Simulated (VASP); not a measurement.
# BW2 (I4/mcm) in VASP: further runs, part 2 of 2

VASP 6.6.1. Earlier steps stand in the parts before.

### Step 3. Single point, r2SCAN

This run uses another cell than the first one, of 12.26 Å³/atom.

Contents of POSCAR:

```
BW2
1.0
   -2.7797545425      2.7797545425      2.3804822405
    2.7797545425     -2.7797545425      2.3804822405
    2.7797545425      2.7797545425     -2.3804822405
B W
2 4
Direct
    0.2500000000      0.2500000000      0.0000000000
    0.7500000000      0.7500000000      0.0000000000
    0.6699374032      0.1699374032      0.8398748063
    0.1699374032      0.3300625968      0.5000000000
    0.3300625968      0.8300625968      0.1601251937
    0.8300625968      0.6699374032      0.5000000000
```

Contents of INCAR.step1:

```
ALGO     = Normal         # electronic algorithm
EDIFF    = 1E-4           # SCF threshold, eV
ENCUT    = 520            # plane-wave cutoff, eV
GGA      = PE             # functional
ISMEAR   = 0              # smearing method
LASPH    = T              # aspherical terms in the spheres
LCHARG   = F              # write CHGCAR
LREAL    = F              # projectors in reciprocal space
LWAVE    = T              # write WAVECAR
NBANDS   = 40             # bands
NELM     = 60             # most SCF steps
PREC     = Accurate       # precision mode
SIGMA    = 0.1            # smearing width, eV
```

Contents of INCAR.step2:

```
ALGO     = Normal         # electronic algorithm
EDIFF    = 1E-6           # SCF threshold, eV
ENCUT    = 520            # plane-wave cutoff, eV
ISIF     = 2              # what is computed and relaxed
ISMEAR   = 0              # smearing method
ISTART   = 1            
LASPH    = T              # aspherical terms in the spheres
LCHARG   = F              # write CHGCAR
LMIXTAU  = T            
LREAL    = F              # projectors in reciprocal space
LWAVE    = F              # write WAVECAR
METAGGA  = R2SCAN         # meta-GGA
NBANDS   = 40             # bands
NELM     = 60             # most SCF steps
PREC     = Accurate       # precision mode
SIGMA    = 0.1            # smearing width, eV
```

Contents of KPOINTS:

```
k-points
0
Gamma
  10 10 10
```

Potentials or basis: VASP PAW PBE potentials, release 64 (B, W_sv).

The run is started by

```
$ cat potpaw_PBE.64/B/POTCAR potpaw_PBE.64/W_sv/POTCAR > POTCAR
$ cp INCAR.step1 INCAR
$ mpirun -np 1 vasp_std > vasp.out
$ cp INCAR.step2 INCAR
$ mpirun -np 1 vasp_std > vasp.out
```

OUTCAR:

```text
EDIFF = 1E-6
   ENCUT = 520
   ISIF = 2
   ISMEAR = 0
   ISTART = 1
   LASPH = T
   LREAL = F
   METAGGA = R2SCAN
   NELM = 60
   PREC = Accurate

 ion  position               nearest neighbor table
   1  0.250  0.250  0.000-   5 2.38   3 2.38   4 2.38   4 2.38   6 2.38   6 2.38   5 2.38   3 2.38

   2  0.750  0.750  0.000-   5 2.38   3 2.38   6 2.38   6 2.38   4 2.38   4 2.38   3 2.38   5 2.38

   3  0.670  0.170  0.840-   1 2.38   2 2.38   1 2.38   2 2.38   5 2.67   5 2.69   5 2.69   6 2.92
                             4 2.92   4 2.92   6 2.92   6 3.04   4 3.04   4 3.04   6 3.04
   4  0.170  0.330  0.500-   2 2.38   1 2.38   1 2.38   2 2.38   6 2.67   6 2.69   6 2.69   3 2.92
                             5 2.92   5 2.92   3 2.92   3 3.04   5 3.04   3 3.04   5 3.04
   5  0.330  0.830  0.160-   1 2.38   2 2.38   1 2.38   2 2.38   3 2.67   3 2.69   3 2.69   6 2.92
                             4 2.92   6 2.92   4 2.92   4 3.04   6 3.04   6 3.04   4 3.04
   6  0.830  0.670  0.500-   1 2.38   2 2.38   2 2.38   1 2.38   4 2.67   4 2.69   4 2.69   5 2.92
                             3 2.92   3 2.92   5 2.92   5 3.04   3 3.04   3 3.04   5 3.04

  LATTYP: Found a body centered tetragonal cell.
 ALAT       =     5.5595090850
 C/A-ratio  =     0.8563641876

  Lattice vectors:

 A1 = (  -2.7797545425,   2.7797545425,   2.3804822405)
 A2 = (   2.7797545425,  -2.7797545425,   2.3804822405)
 A3 = (   2.7797545425,   2.7797545425,  -2.3804822405)

Analysis of symmetry for initial positions (statically):
=====================================================================
 Subroutine PRICEL returns:
 Original cell was already a primitive cell.

 Routine SETGRP: Setting up the symmetry group for a
 body centered tetragonal supercell.

 Subroutine GETGRP returns: Found 16 space group operations
 (whereof  8 operations were pure point group operations)
 out of a pool of 16 trial point group operations.

The static configuration has the point symmetry C_4h.
 The point group associated with its full space group is D_4h.

Analysis of symmetry for dynamics (positions and initial velocities):
=====================================================================
 Subroutine PRICEL returns:
[... 140 lines left out ...]
  Fermi-wavevector in a.u.,A,eV,Ry     =   1.546297  2.922077 32.531979  2.391033
  Thomas-Fermi vector in A             =   2.651553
   LORBIT       =      0    0 simple, 1 ext, 2 COOP (PROOUT), +10 PAW based schemes
   METAGGA = R2SCAN    functional components
   LHFCALC =     F    Hartree Fock is set to
   AEXX    =    0.0000 exact exchange contribution
   IVDW    =     0    specifies the selected vdW correction
   LEPSILON=     F    determine dielectric tensor
   LRPA    =     F    only Hartree local field effects (RPA)
 non-spin polarized calculation
 Gauss-broadening in eV      SIGMA  =   0.10
  energy-cutoff  :      520.00
  volume of cell :       73.58
 maximum number of plane-waves:      2005
 NGX is ok and might be reduce to    36
   NGX = 17   NGY = 17   NGZ = 17

 number of electron      62.0000001 magnetization

 Free energy of the ion-electron system (eV)
  ---------------------------------------------------
  ext. energy  EPLUGINS =         0.00000000
  ---------------------------------------------------
  free energy    TOTEN  =      -221.64356190 eV

  energy without entropy =     -221.62672329  energy(sigma->0) =     -221.63514259

 E-fermi :  11.4250     XC(G=0): -14.9610

 val. band max:       11.4213650043   @ k =  -0.4000   0.4000   0.0000
 cond. band min:      11.4273730652   @ k =  -0.3000   0.3000   0.3000
 fundamental gap:      0.0060080609
 Fermi energy:        11.4250158427

 k-point     1 :       0.0000    0.0000    0.0000
  band No.  band energies     occupation
      1     -64.7383      2.00000
      2     -64.6419      2.00000
      3     -64.5623      2.00000
      4     -64.5623      2.00000
      5     -28.6752      2.00000
      6     -28.6414      2.00000
[... 1021 lines left out ...]
     39      15.4864      0.00000
     40      16.0218      0.00000

 [... further k-points ...]
[... 5 lines left out ...]
  --------------------------------------------------------------------------------------
  -------------------------------------------------------------------------------------
  Total        0.4787239      0.4787239      0.5037811      0.0000000      0.0000000      0.0000000
  in kB       10.4245626     10.4245626     10.9702011      0.0000000      0.0000000      0.0000000
  external PRESSURE =      10.6064421 kB  Pullay stress =       0.0000000 kB

 VOLUME and BASIS-vectors are now :
 -----------------------------------------------------------------------------
  energy-cutoff  :      520.00
  volume of cell :       73.58
      direct lattice vectors                 reciprocal lattice vectors
    -2.779754543  2.779754543  2.380482241     0.000000000  0.179871997  0.210041475
     2.779754543 -2.779754543  2.380482241     0.179871997  0.000000000  0.210041475
     2.779754543  2.779754543 -2.380482241     0.179871997  0.179871997  0.000000000

 POSITION                                       TOTAL-FORCE (eV/Angst)
 -----------------------------------------------------------------------------------
      0.00000      0.00000      1.19024         0.000000      0.000000      0.000000
      0.00000      0.00000      3.57072         0.000000      0.000000      0.000000
      0.94477      3.72452      0.00000         0.002016      0.002016     -0.000000
      1.83499      0.94477      0.00000        -0.002016      0.002016      0.000000
      1.83499     -0.94477      2.38048        -0.002016     -0.002016      0.000000
      0.94477      1.83499      2.38048         0.002016     -0.002016      0.000000
 -----------------------------------------------------------------------------------
    total drift:                                0.000000      0.000000     -0.000000

  FREE ENERGIE OF THE ION-ELECTRON SYSTEM (eV)
  ---------------------------------------------------
  free  energy   TOTEN  =      -221.6435618950 eV

  energy  without entropy=     -221.6267232890  energy(sigma->0) =     -221.63514259
```

OSZICAR.step1:

```text
N       E                     dE             d eps       ncg     rms          rms(c)
DAV:   1     0.768252434992E+03    0.76825E+03   -0.35472E+04  8168   0.180E+03
DAV:   2    -0.264531095005E+02   -0.79471E+03   -0.77061E+03  8392   0.568E+02
DAV:   3    -0.708920822464E+02   -0.44439E+02   -0.42369E+02  9904   0.127E+02
DAV:   4    -0.719606231101E+02   -0.10685E+01   -0.10527E+01  9920   0.182E+01
DAV:   5    -0.719791899771E+02   -0.18567E-01   -0.18550E-01  9384   0.241E+00    0.500E+01
DAV:   6    -0.671333069327E+02    0.48459E+01   -0.18199E+01  9752   0.215E+01    0.179E+01
DAV:   7    -0.668358742551E+02    0.29743E+00   -0.18422E+00  9992   0.683E+00    0.471E+00
DAV:   8    -0.667837069674E+02    0.52167E-01   -0.10742E-01  9496   0.173E+00    0.647E-01
DAV:   9    -0.667784654644E+02    0.52415E-02   -0.11757E-02 10848   0.704E-01    0.216E-01
DAV:  10    -0.667782472603E+02    0.21820E-03   -0.15936E-03  9528   0.291E-01    0.574E-02
DAV:  11    -0.667782376248E+02    0.96355E-05   -0.10424E-04  6104   0.818E-02
   1 F= -.66778238E+02 E0= -.66769091E+02  d E =-.182942E-01
```

Run time: 31 min. Hardware: 1 thread of Oxide Virtual Turin-like, shared host; peak memory 0.33 GiB.

Results:

- Free energy: -221.6436 eV
- Pressure: 1.1 GPa
- Band gap on the k mesh: zero (bands 31 and 32 overlap by 0.95 eV)

Forces in eV/Å, atoms in the order of the input:
```
B    0.000  0.000  0.000
B    0.000  0.000  0.000
W    0.002  0.002  0.000
W   -0.002  0.002  0.000
W   -0.002 -0.002  0.000
W    0.002 -0.002  0.000
```

Caveat: the PAW data sets were made with another functional, which shifts forces and pressure a little; spin-orbit coupling is left out, which moves the levels of the heavy elements.
